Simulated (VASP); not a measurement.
Y2MgNi2, 10 atoms in the cell. Symmetry: P4/mbm, No. 127, tetragonal system. The conventional cell has a = 7.336 Å, b = 7.336 Å, c = 3.746 Å, α = 90.00°, β = 90.00°, γ = 90.00°. Y (site symmetry m2m) has 6 Ni at 2.86 to 2.88 Å as nearest neighbours. Around Mg (site symmetry 4/m) lie 4 Ni at 2.94 Å and 8 Y at 3.29 Å. Around Ni (site symmetry m2m) lie 1 Ni at 2.42 Å. The cell comes from a database or a generator and needn't be the stable form of this composition.

| Property | Result |
| --- | --- |
| Program | VASP 6.6.1 |
| Task | single point |
| Functional | PBE |
| Potentials or basis | VASP PAW PBE potentials, release 64 (Y_sv, Mg, Ni) |
| Cutoff | 520 eV |
| k mesh | 4 × 4 × 4 |
| Occupations | gaussian, width 0.1 eV |
| Spin | no spin polarisation |
| Dipole correction | no |
| Further INCAR settings | ALGO = Fast; EDIFF = 1e-06; NBANDS = 55 |

Potentials or basis: VASP PAW PBE potentials, release 64 (Y_sv, Mg, Ni).

Launch:

```console
$ cat potpaw_PBE.64/Y_sv/POTCAR potpaw_PBE.64/Mg/POTCAR potpaw_PBE.64/Ni/POTCAR > POTCAR
$ mpirun -np 1 vasp_std > vasp.out
```

Hardware: 1 thread of AMD EPYC 7R13 Processor (Zen 3), with other jobs on the host.

Question: Estimate the wall time of this run.

Answer: Wall time 6.2 min on 1 thread of AMD EPYC 7R13 Processor (Zen 3), with other jobs on the host, peak memory 0.38 GiB. Counts: scf iterations 28, k points 18.
